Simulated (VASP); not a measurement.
Here is a VASP 6.6.1 calculation.

INCAR

```
PREC = Accurate
ENCUT = 520
EDIFF = 1E-6
ISMEAR = -1
SIGMA = 0.05
LREAL = F
LASPH = T
NELM = 150
ALGO = Normal
ISIF = 2
LWAVE = F
LCHARG = F
ISPIN = 2
MAGMOM = 0.1 0.1
LORBIT = 11
NUPDOWN = 0.2
LMAXMIX = 4
GGA = PS
NBANDS = 22
```

The input KPOINTS:

```
regular mesh
0
Gamma
  10 10 10
```

POSCAR

```
TiPd
1.0
    3.1800000000      0.0000000000      0.0000000000
    0.0000000000      3.1800000000      0.0000000000
    0.0000000000      0.0000000000      3.1800000000
Ti Pd
1 1
Direct
    0.5000000000      0.5000000000      0.5000000000
    0.0000000000      0.0000000000      0.0000000000
```

Potentials or basis: VASP PAW PBE potentials, release 64 (Ti_sv, Pd).

Run with:

```console
$ cat potpaw_PBE.64/Ti_sv/POTCAR potpaw_PBE.64/Pd/POTCAR > POTCAR
$ mpirun -np 1 vasp_std > vasp.out
```

Q: Predict the pressure.

A: -7.0 GPa.

Caveat: the PAW data sets were made with another functional, which shifts forces and pressure a little; the total moment is fixed, so each spin has its own Fermi level.

Time and hardware: the PBEsol single point behind this (2 atoms in its input) took 82 s of wall time on one MPI rank of AMD EPYC 7R43 (Zen 3). The host was shared with other jobs.
